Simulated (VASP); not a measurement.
# MoSe2: the band gap up a ladder of functionals, part 2 of 6

How far up the ladder of functionals must one climb to get the gap of MoSe2 right? The start is a cell from a database of measured crystal structures.

VASP 6.6.1, plane waves and PAW; the level of theory is named at each step.

Still holding for the runs below: Spin-orbit coupling is off here; it would split degenerate levels.

So far, least gap on mesh and path (eV): step 2 (bands, level LDA, k 5×5×1) 0.790.

The database entry behind the starting cell has ideal inner coordinates that were not refined, so it need not match the best structure at ambient conditions.

## (3) Bands with PBE, k 5×5×1

This step: PBE; plane waves and PAW (Mo_sv, Se) (VASP 6.6.1).

PBE, the usual starting point, adds the gradient of the density.

Input file INCAR:

```
SYSTEM = MoSe2
PREC = Accurate
ENCUT = 400
EDIFF = 1E-06
NELM = 100
ISMEAR = 0
SIGMA = 0.02
LREAL = .FALSE.
ALGO = Normal
GGA = PE
NBANDS = 42
LASPH = .TRUE.
LORBIT = 11
LWAVE = .FALSE.
LCHARG = .FALSE.
KPAR = 2
NCORE = 4
```

Input file POSCAR:

```
MoSe2
1.0
    3.2880000000      0.0000000000      0.0000000000
   -1.6440000000      2.8474915276      0.0000000000
    0.0000000000      0.0000000000     12.9000000000
Mo Se
2 4
Direct
    0.3333333333      0.6666666667      0.2500000000
    0.6666666667      0.3333333333      0.7500000000
    0.3333333333      0.6666666667      0.6250000000
    0.6666666667      0.3333333333      0.1250000000
    0.3333333333      0.6666666667      0.8750000000
    0.6666666667      0.3333333333      0.3750000000
```

Input file KPOINTS:

```
Automatic mesh
0
Gamma
5 5 1
0 0 0
```

Input file KPOINTS_OPT:

```
Line mode
16
Line-mode
Reciprocal
  0.00000000   0.00000000   0.00000000 GAMMA
  0.50000000   0.00000000   0.00000000 M

  0.50000000   0.00000000   0.00000000 M
  0.33333333   0.33333333   0.00000000 K

  0.33333333   0.33333333   0.00000000 K
  0.00000000   0.00000000   0.00000000 GAMMA

  0.00000000   0.00000000   0.00000000 GAMMA
  0.00000000   0.00000000   0.50000000 A

  0.00000000   0.00000000   0.50000000 A
  0.50000000   0.00000000   0.50000000 L

  0.50000000   0.00000000   0.50000000 L
  0.33333333   0.33333333   0.50000000 H

  0.33333333   0.33333333   0.50000000 H
  0.00000000   0.00000000   0.50000000 A

  0.50000000   0.00000000   0.50000000 L
  0.50000000   0.00000000   0.00000000 M

  0.33333333   0.33333333   0.00000000 K
  0.33333333   0.33333333   0.50000000 H
```

PAW data sets: Mo_sv and Se (PBE family, release 64).

Command:

```sh
$ mpirun -np 8 vasp_std
```

Numbers of over 12 decimals in the logs are rounded to 6 here.

The log of the run:

```text
[banner, memory and clock lines left out]
running    8 mpi-ranks, on    1 nodes
 distrk:  each k-point on    4 cores,    2 groups
 distr:  one band on    4 cores,    1 groups

 POSCAR found type information on POSCAR MoSe
 POSCAR found :  2 types and       6 ions
 LDA part: xc-table for (Slater+PW92), standard interpolation
 POSCAR, INCAR and KPOINTS ok, starting setup
 FFT: planning ... GRIDC
 FFT: planning ... GRID_SOFT
 FFT: planning ... GRID
 WAVECAR not read
 entering main loop
       N       E                     dE             d eps       ncg     rms          rms(c)
DAV:   1     0.364167073994E+03    0.36417E+03   -0.24095E+04   460   0.931E+02
DAV:   2    -0.245464388910E+02   -0.38871E+03   -0.37519E+03   510   0.283E+02
DAV:   3    -0.413655614270E+02   -0.16819E+02   -0.16575E+02   502   0.543E+01
DAV:   4    -0.415457905913E+02   -0.18023E+00   -0.18000E+00   496   0.584E+00
DAV:   5    -0.415472173534E+02   -0.14268E-02   -0.14262E-02   520   0.543E-01    0.272E+01
DAV:   6    -0.402872599265E+02    0.12600E+01   -0.56916E+00   440   0.147E+01    0.781E+00
DAV:   7    -0.400182573610E+02    0.26900E+00   -0.35478E+00   424   0.101E+01    0.710E+00
DAV:   8    -0.396790932993E+02    0.33916E+00   -0.45899E-01   470   0.453E+00    0.160E+00
DAV:   9    -0.396833288270E+02   -0.42355E-02   -0.76568E-02   466   0.111E+00    0.100E+00
DAV:  10    -0.396807358482E+02    0.25930E-02   -0.96299E-03   474   0.555E-01    0.158E-01
DAV:  11    -0.396809231637E+02   -0.18732E-03   -0.56700E-04   488   0.101E-01    0.809E-02
DAV:  12    -0.396809548033E+02   -0.31640E-04   -0.50213E-05   468   0.297E-02    0.304E-02
DAV:  13    -0.396809793092E+02   -0.24506E-04   -0.28823E-05   422   0.211E-02    0.176E-02
DAV:  14    -0.396809799578E+02   -0.64865E-06   -0.40256E-06   456   0.103E-02
   1 F= -.39680980E+02 E0= -.39680980E+02  d E =-.862507E-32
 Start KPOINTS_OPT (optional k-point list driver)
k-point batch [1-5\144]
       N       E                     dE             ncg
DAV:   1    -0.405108123566E+03   -0.86463E+03      468
DAV:   2    -0.249568157100E+04   -0.20906E+04      534
DAV:   3    -0.258142638089E+04   -0.85745E+02      500
DAV:   4    -0.258242624634E+04   -0.99987E+00      512
DAV:   5    -0.258243570724E+04   -0.94609E-02      504
DAV:   6    -0.258243585626E+04   -0.14902E-03      528
DAV:   7    -0.258243585940E+04   -0.31364E-05      512
DAV:   8    -0.258243585947E+04   -0.69138E-07      376
[...]
k-point batch [141-144\144]
       N       E                     dE             ncg
DAV:   1     0.120162022071E+04   -0.79081E+04      384
DAV:   2    -0.295375646277E+03   -0.14970E+04      386
DAV:   3    -0.358502270514E+03   -0.63127E+02      392
DAV:   4    -0.359118796799E+03   -0.61653E+00      376
DAV:   5    -0.359123425683E+03   -0.46289E-02      384
DAV:   6    -0.359123489311E+03   -0.63627E-04      374
DAV:   7    -0.359123490497E+03   -0.11867E-05      358
DAV:   8    -0.359123490531E+03   -0.33922E-07      280
```

Run time: 21 s. Hardware: 8 MPI ranks of Intel Xeon 6975P-C (Granite Rapids), shared host; peak memory 1.2 GiB.

OUTCAR, selected parts (step 3):

```text
 Found      5 irreducible k-points:

   NELECT =      52.0000    total number of electrons

 E-fermi :   6.7531

 k-point     1 :       0.0000    0.0000    0.0000
  band No.  band energies     occupation
    ...
     22       4.7534      2.00000
     23       4.7534      2.00000
     24       5.5039      2.00000
     25       5.7143      2.00000
     26       6.5904      2.00000
     27       8.9980      0.00000
     28       8.9980      0.00000
     29       9.0486      0.00000
     30       9.0486      0.00000
     31       9.2873      0.00000
    ...

 k-point     2 :       0.2000    0.0000    0.0000
  band No.  band energies     occupation
    ...
     22       4.2069      2.00000
     23       4.6925      2.00000
     24       5.4050      2.00000
     25       5.5718      2.00000
     26       5.6505      2.00000
     27       7.9609      0.00000
     28       8.4296      0.00000
     29       8.5632      0.00000
     30       8.6928      0.00000
     31       8.7919      0.00000
    ...

  Total        4.7224791      4.7224791      9.1043231      0.0000000      0.0000000      0.0000000
  in kB       62.6464785     62.6464785    120.7742326      0.0000000      0.0000000      0.0000000
  external PRESSURE =      82.0223966 kB  Pullay stress =       0.0000000 kB

 POSITION                                       TOTAL-FORCE (eV/Angst)
 -----------------------------------------------------------------------------------
     -0.00000      1.89833      3.22500         0.000000      0.000000      0.000000
      1.64400      0.94916      9.67500        -0.000000      0.000000      0.000000
     -0.00000      1.89833      8.06250        -0.000000      0.000000     -1.125896
      1.64400      0.94916      1.61250        -0.000000      0.000000     -1.125896
     -0.00000      1.89833     11.28750         0.000000     -0.000000      1.125896
      1.64400      0.94916      4.83750        -0.000000      0.000000      1.125896
 -----------------------------------------------------------------------------------
    total drift:                               -0.000000      0.000000     -0.000000

  FREE ENERGIE OF THE ION-ELECTRON SYSTEM (eV)
  ---------------------------------------------------
  free  energy   TOTEN  =       -39.6809799578 eV

  energy  without entropy=      -39.6809799578  energy(sigma->0) =      -39.68097996

 total charge
# of ion       s       p       d       tot
------------------------------------------
    1        2.284   6.203   4.015  12.503
    2        2.284   6.203   4.015  12.503
    3        1.479   2.358   0.071   3.908
    4        1.479   2.358   0.071   3.908
    5        1.479   2.358   0.071   3.908
    6        1.479   2.358   0.071   3.908
--------------------------------------------------
tot         10.484  21.839   8.313  40.636

[... 9 parts as in an earlier step ...]

[... 4 further parts left out ...]
```

At this level the cell is under a pressure of 8.2 GPa, so at these settings it is away from equilibrium.

This step gave:

```
free energy (TOTEN)               : -39.68 eV
Fermi energy                      : 6.753 eV
pressure                          : 8.202 GPa
least gap on mesh and path        : 0.8544 eV
least direct gap on mesh and path : 1.377 eV
```

Electronic bands along the path, in eV, zero at the valence-band top; v1 is the highest filled band, c1 the lowest empty one:

```csv
point,v4,v3,v2,v1,c1,c2,c3,c4
Γ,-1.84,-1.09,-0.88,0.00,2.41,2.41,2.46,2.46
0.47 of the way,-2.02,-1.30,-1.22,-1.17,1.23,1.81,1.90,2.04
M,-1.40,-1.33,-1.22,-1.21,1.36,1.41,1.73,1.99
0.53 of the way,-2.52,-2.13,-0.93,-0.75,1.23,1.32,2.12,2.24
K,-2.46,-2.46,-0.67,-0.50,0.88,0.88,1.76,2.67
0.53 of the way,-1.54,-1.31,-1.28,-1.19,0.94,1.63,1.68,1.69
Γ,-1.84,-1.09,-0.88,0.00,2.41,2.41,2.46,2.46
0.53 of the way,-1.84,-1.69,-0.47,-0.05,2.41,2.41,2.44,2.44
A,-1.86,-1.86,-0.20,-0.20,2.42,2.42,2.42,2.42
0.47 of the way,-1.76,-1.76,-1.16,-1.16,1.54,1.54,1.92,1.92
L,-1.30,-1.30,-1.26,-1.26,1.38,1.38,1.87,1.87
0.47 of the way,-2.35,-2.35,-0.87,-0.87,1.34,1.34,2.07,2.07
H,-2.60,-2.60,-0.59,-0.59,0.88,0.88,2.21,2.21
0.47 of the way,-1.55,-1.55,-1.31,-1.31,1.17,1.17,1.74,1.74
A,-1.86,-1.86,-0.20,-0.20,2.42,2.42,2.42,2.42
jump to L,-1.30,-1.30,-1.26,-1.26,1.38,1.38,1.87,1.87
0.47 of the way,-1.37,-1.30,-1.24,-1.23,1.37,1.40,1.78,1.95
M,-1.40,-1.33,-1.22,-1.21,1.36,1.41,1.73,1.99
jump to K,-2.46,-2.46,-0.67,-0.50,0.88,0.88,1.76,2.67
0.47 of the way,-2.52,-2.52,-0.65,-0.52,0.88,0.88,1.87,2.60
H,-2.60,-2.60,-0.59,-0.59,0.88,0.88,2.21,2.21
```

Of the projections kept (Mo, Se), the largest for each band there; the rest of the weight can lie on other orbitals:

```csv
point,v4,v3,v2,v1,c1,c2,c3,c4
Γ,Mo 0.66,Mo 0.85,Se 0.95,Mo 0.73,Se 0.60,Se 0.60,Se 0.62,Se 0.62
M,Se 0.83,Mo 0.64,Mo 0.73,Se 0.80,Mo 0.95,Mo 0.94,Mo 0.93,Mo 0.91
K,Se 0.62,Se 0.62,Mo 0.86,Mo 0.83,Mo 0.92,Mo 0.92,Mo 0.75,Mo 0.81
Γ,Mo 0.66,Mo 0.85,Se 0.95,Mo 0.73,Se 0.60,Se 0.60,Se 0.62,Se 0.62
A,Mo 0.66,Mo 0.66,Mo 0.65,Mo 0.65,Se 0.61,Se 0.61,Se 0.61,Se 0.61
L,Se 0.81,Se 0.81,Mo 0.69,Mo 0.69,Mo 0.95,Mo 0.95,Mo 0.92,Mo 0.92
```

Force by atom:

```csv
atom,x (eV/Å),y (eV/Å),z (eV/Å),size
Mo1,0.00,0.00,0.00,0.00
Mo2,0.00,0.00,0.00,0.00
Se3,0.00,0.00,-1.13,1.13
Se4,0.00,0.00,-1.13,1.13
Se5,0.00,0.00,1.13,1.13
Se6,0.00,0.00,1.13,1.13
```

The gap is 0.85 eV, indirect, from Γ to a point between the labelled ones. Against LDA that is +0.06 eV; the cost is about the same. The gap lies -0.31 eV from the measured 1.16 eV.

## (4) Bands with TB-mBJ, k 5×5×1

This step: TB-mBJ; plane waves and PAW (Mo_sv, Se) (VASP 6.6.1).

TB-mBJ is a local potential fitted to gaps: it costs far less than a hybrid but gives no energy.

INCAR, as its differences from that of step 3:

```diff
@@ -4,3 +4,3 @@
 EDIFF = 1E-06
-NELM = 100
+NELM = 150
 ISMEAR = 0
@@ -9,5 +9,5 @@
 ALGO = Normal
-GGA = PE
+METAGGA = MBJ
+LASPH = .TRUE.
 NBANDS = 42
-LASPH = .TRUE.
 LORBIT = 11
```

POSCAR is that of step 3.

KPOINTS is that of step 3.

KPOINTS_OPT is that of step 3.

Command:

```sh
$ mpirun -np 8 vasp_std
```

The log of the run:

```text
[banner, memory and clock lines left out]
running    8 mpi-ranks, on    1 nodes
[...]
[... a notice as in an earlier step ...]

 LDA part: xc-table for (None), standard interpolation
 POSCAR, INCAR and KPOINTS ok, starting setup
[...]
entering main loop
       N       E                     dE             d eps       ncg     rms          rms(c)
DAV:   1     0.125837148657E+04    0.12584E+04   -0.24405E+04   484   0.934E+02
DAV:   2     0.878532184105E+03   -0.37984E+03   -0.36532E+03   510   0.282E+02
DAV:   3     0.862472314174E+03   -0.16060E+02   -0.15807E+02   512   0.523E+01
DAV:   4     0.862300651161E+03   -0.17166E+00   -0.17148E+00   480   0.562E+00
[...]
DAV:  70     0.871509041449E+03    0.10653E-04   -0.37734E-08   210   0.965E-04    0.304E-04
DAV:  71     0.871509036681E+03   -0.47679E-05   -0.21303E-08   210   0.744E-04    0.212E-04
DAV:  72     0.871509036937E+03    0.25559E-06   -0.13232E-08   210   0.599E-04
   1 F= 0.87150904E+03 E0= 0.87150904E+03  d E =-.118372E-61
 Start KPOINTS_OPT (optional k-point list driver)
k-point batch [1-5\144]
       N       E                     dE             ncg
DAV:   1    -0.387710598729E+03   -0.84724E+03      468
DAV:   2    -0.249190629432E+04   -0.21042E+04      534
DAV:   3    -0.257582581731E+04   -0.83920E+02      502
DAV:   4    -0.257680412442E+04   -0.97831E+00      512
DAV:   5    -0.257681481275E+04   -0.10688E-01      496
DAV:   6    -0.257681502366E+04   -0.21091E-03      544
DAV:   7    -0.257681502893E+04   -0.52670E-05      496
DAV:   8    -0.257681502908E+04   -0.15785E-06      376
[...]
k-point batch [141-144\144]
       N       E                     dE             ncg
DAV:   1     0.121638728760E+04   -0.78934E+04      384
DAV:   2    -0.292256766472E+03   -0.15086E+04      392
DAV:   3    -0.352593616123E+03   -0.60337E+02      392
DAV:   4    -0.353184643612E+03   -0.59103E+00      376
DAV:   5    -0.353189606133E+03   -0.49625E-02      392
DAV:   6    -0.353189686547E+03   -0.80414E-04      384
DAV:   7    -0.353189688304E+03   -0.17576E-05      376
DAV:   8    -0.353189688348E+03   -0.43758E-07      280
```

Run time: 56 s. Hardware: 8 MPI ranks; peak memory 1.4 GiB; 6.8 min of CPU time.

OUTCAR, selected parts (step 4):

```text
  Total      -28.6503895    -28.6503895    -32.8025680      0.0000000      0.0000000      0.0000000
  in kB     -380.0643666   -380.0643666   -435.1454705      0.0000000      0.0000000      0.0000000
  external PRESSURE =    -398.4247346 kB  Pullay stress =       0.0000000 kB

 POSITION                                       TOTAL-FORCE (eV/Angst)
 -----------------------------------------------------------------------------------
     -0.00000      1.89833      3.22500         0.000000     -0.000000     -0.000000
      1.64400      0.94916      9.67500        -0.000000      0.000000     -0.000000
     -0.00000      1.89833      8.06250         0.000000     -0.000000     -0.795569
      1.64400      0.94916      1.61250        -0.000000      0.000000     -0.795569
     -0.00000      1.89833     11.28750         0.000000     -0.000000      0.795569
      1.64400      0.94916      4.83750        -0.000000      0.000000      0.795569
 -----------------------------------------------------------------------------------
    total drift:                               -0.000000      0.000000     -0.000000

  FREE ENERGIE OF THE ION-ELECTRON SYSTEM (eV)
  ---------------------------------------------------
  free  energy   TOTEN  =       871.5090369368 eV

  energy  without entropy=      871.5090369368  energy(sigma->0) =      871.50903694

[... 2 parts as in an earlier step ...]

[... 1 further part left out ...]
[key lines of the parts left out:]
E-fermi :   6.8342
```

This functional is a potential without an energy, so its energies, forces and stress mean nothing and are not read. The PAW data sets were made with PBE, which is usual practice but a small mismatch for other functionals.

Electronic bands along the path, in eV, zero at the valence-band top; v1 is the highest filled band, c1 the lowest empty one:

```csv
point,v4,v3,v2,v1,c1,c2,c3,c4
Γ,-1.89,-0.97,-0.97,0.00,2.47,2.47,2.52,2.52
0.47 of the way,-2.01,-1.29,-1.21,-1.10,1.41,1.88,2.08,2.09
M,-1.45,-1.27,-1.18,-1.11,1.44,1.48,1.85,2.07
0.53 of the way,-2.56,-2.19,-0.82,-0.68,1.31,1.39,2.23,2.33
K,-2.53,-2.53,-0.55,-0.42,0.97,0.97,2.03,2.74
0.53 of the way,-1.58,-1.26,-1.24,-1.22,1.14,1.76,1.77,1.84
Γ,-1.89,-0.97,-0.97,0.00,2.47,2.47,2.52,2.52
0.53 of the way,-1.90,-1.64,-0.48,-0.05,2.48,2.48,2.51,2.51
A,-1.91,-1.91,-0.20,-0.20,2.49,2.49,2.49,2.49
0.47 of the way,-1.75,-1.75,-1.10,-1.10,1.69,1.69,1.97,1.97
L,-1.36,-1.36,-1.14,-1.14,1.46,1.46,1.97,1.97
0.47 of the way,-2.39,-2.39,-0.78,-0.78,1.41,1.41,2.18,2.18
H,-2.67,-2.67,-0.49,-0.49,0.97,0.97,2.42,2.42
0.47 of the way,-1.59,-1.59,-1.26,-1.26,1.35,1.35,1.83,1.83
A,-1.91,-1.91,-0.20,-0.20,2.49,2.49,2.49,2.49
jump to L,-1.36,-1.36,-1.14,-1.14,1.46,1.46,1.97,1.97
0.47 of the way,-1.42,-1.30,-1.16,-1.11,1.44,1.47,1.89,2.04
M,-1.45,-1.27,-1.18,-1.11,1.44,1.48,1.85,2.07
jump to K,-2.53,-2.53,-0.55,-0.42,0.97,0.97,2.03,2.74
0.47 of the way,-2.58,-2.58,-0.53,-0.44,0.97,0.97,2.12,2.76
H,-2.67,-2.67,-0.49,-0.49,0.97,0.97,2.42,2.42
```

Of the projections kept (Mo, Se), the largest for each band there; the rest of the weight can lie on other orbitals:

```csv
point,v4,v3,v2,v1,c1,c2,c3,c4
Γ,Mo 0.63,Se 0.95,Mo 0.84,Mo 0.72,Se 0.59,Se 0.59,Se 0.61,Se 0.61
M,Se 0.83,Se 0.80,Mo 0.65,Mo 0.73,Mo 0.94,Mo 0.93,Mo 0.92,Mo 0.91
K,Se 0.65,Se 0.65,Mo 0.86,Mo 0.84,Mo 0.92,Mo 0.92,Mo 0.73,Mo 0.80
Γ,Mo 0.63,Se 0.95,Mo 0.84,Mo 0.72,Se 0.59,Se 0.59,Se 0.61,Se 0.61
A,Mo 0.63,Mo 0.63,Mo 0.66,Mo 0.66,Se 0.60,Se 0.60,Se 0.60,Se 0.60
L,Se 0.81,Se 0.81,Mo 0.69,Mo 0.69,Mo 0.94,Mo 0.94,Mo 0.91,Mo 0.91
```

The gap is 0.97 eV, indirect, from Γ to K. Against LDA that is +0.18 eV; this run took 2.9 times the core time. The gap lies -0.19 eV from the measured 1.16 eV.

(Continued in part 3 of 6.)

[Lines on the potential files, build, host, timing and source positions are cut from VASP's logs without a mark.]

[Logs are printed without paths, hosts, clocks, repeated set-up lines and the standing remarks that a program may print on its own settings, such as how far it seeks lower states.]

[Hosts, paths, dates, database ids (printed as entryN), source tags and the programs' standing remarks are cut or masked in the printed files.]

[A measured line is paired with the nearest computed mode of its activity, which favours agreement.]

[In band tables of VASP the shares of atoms and orbitals are scaled to a sum of 1 inside the atoms' spheres.]
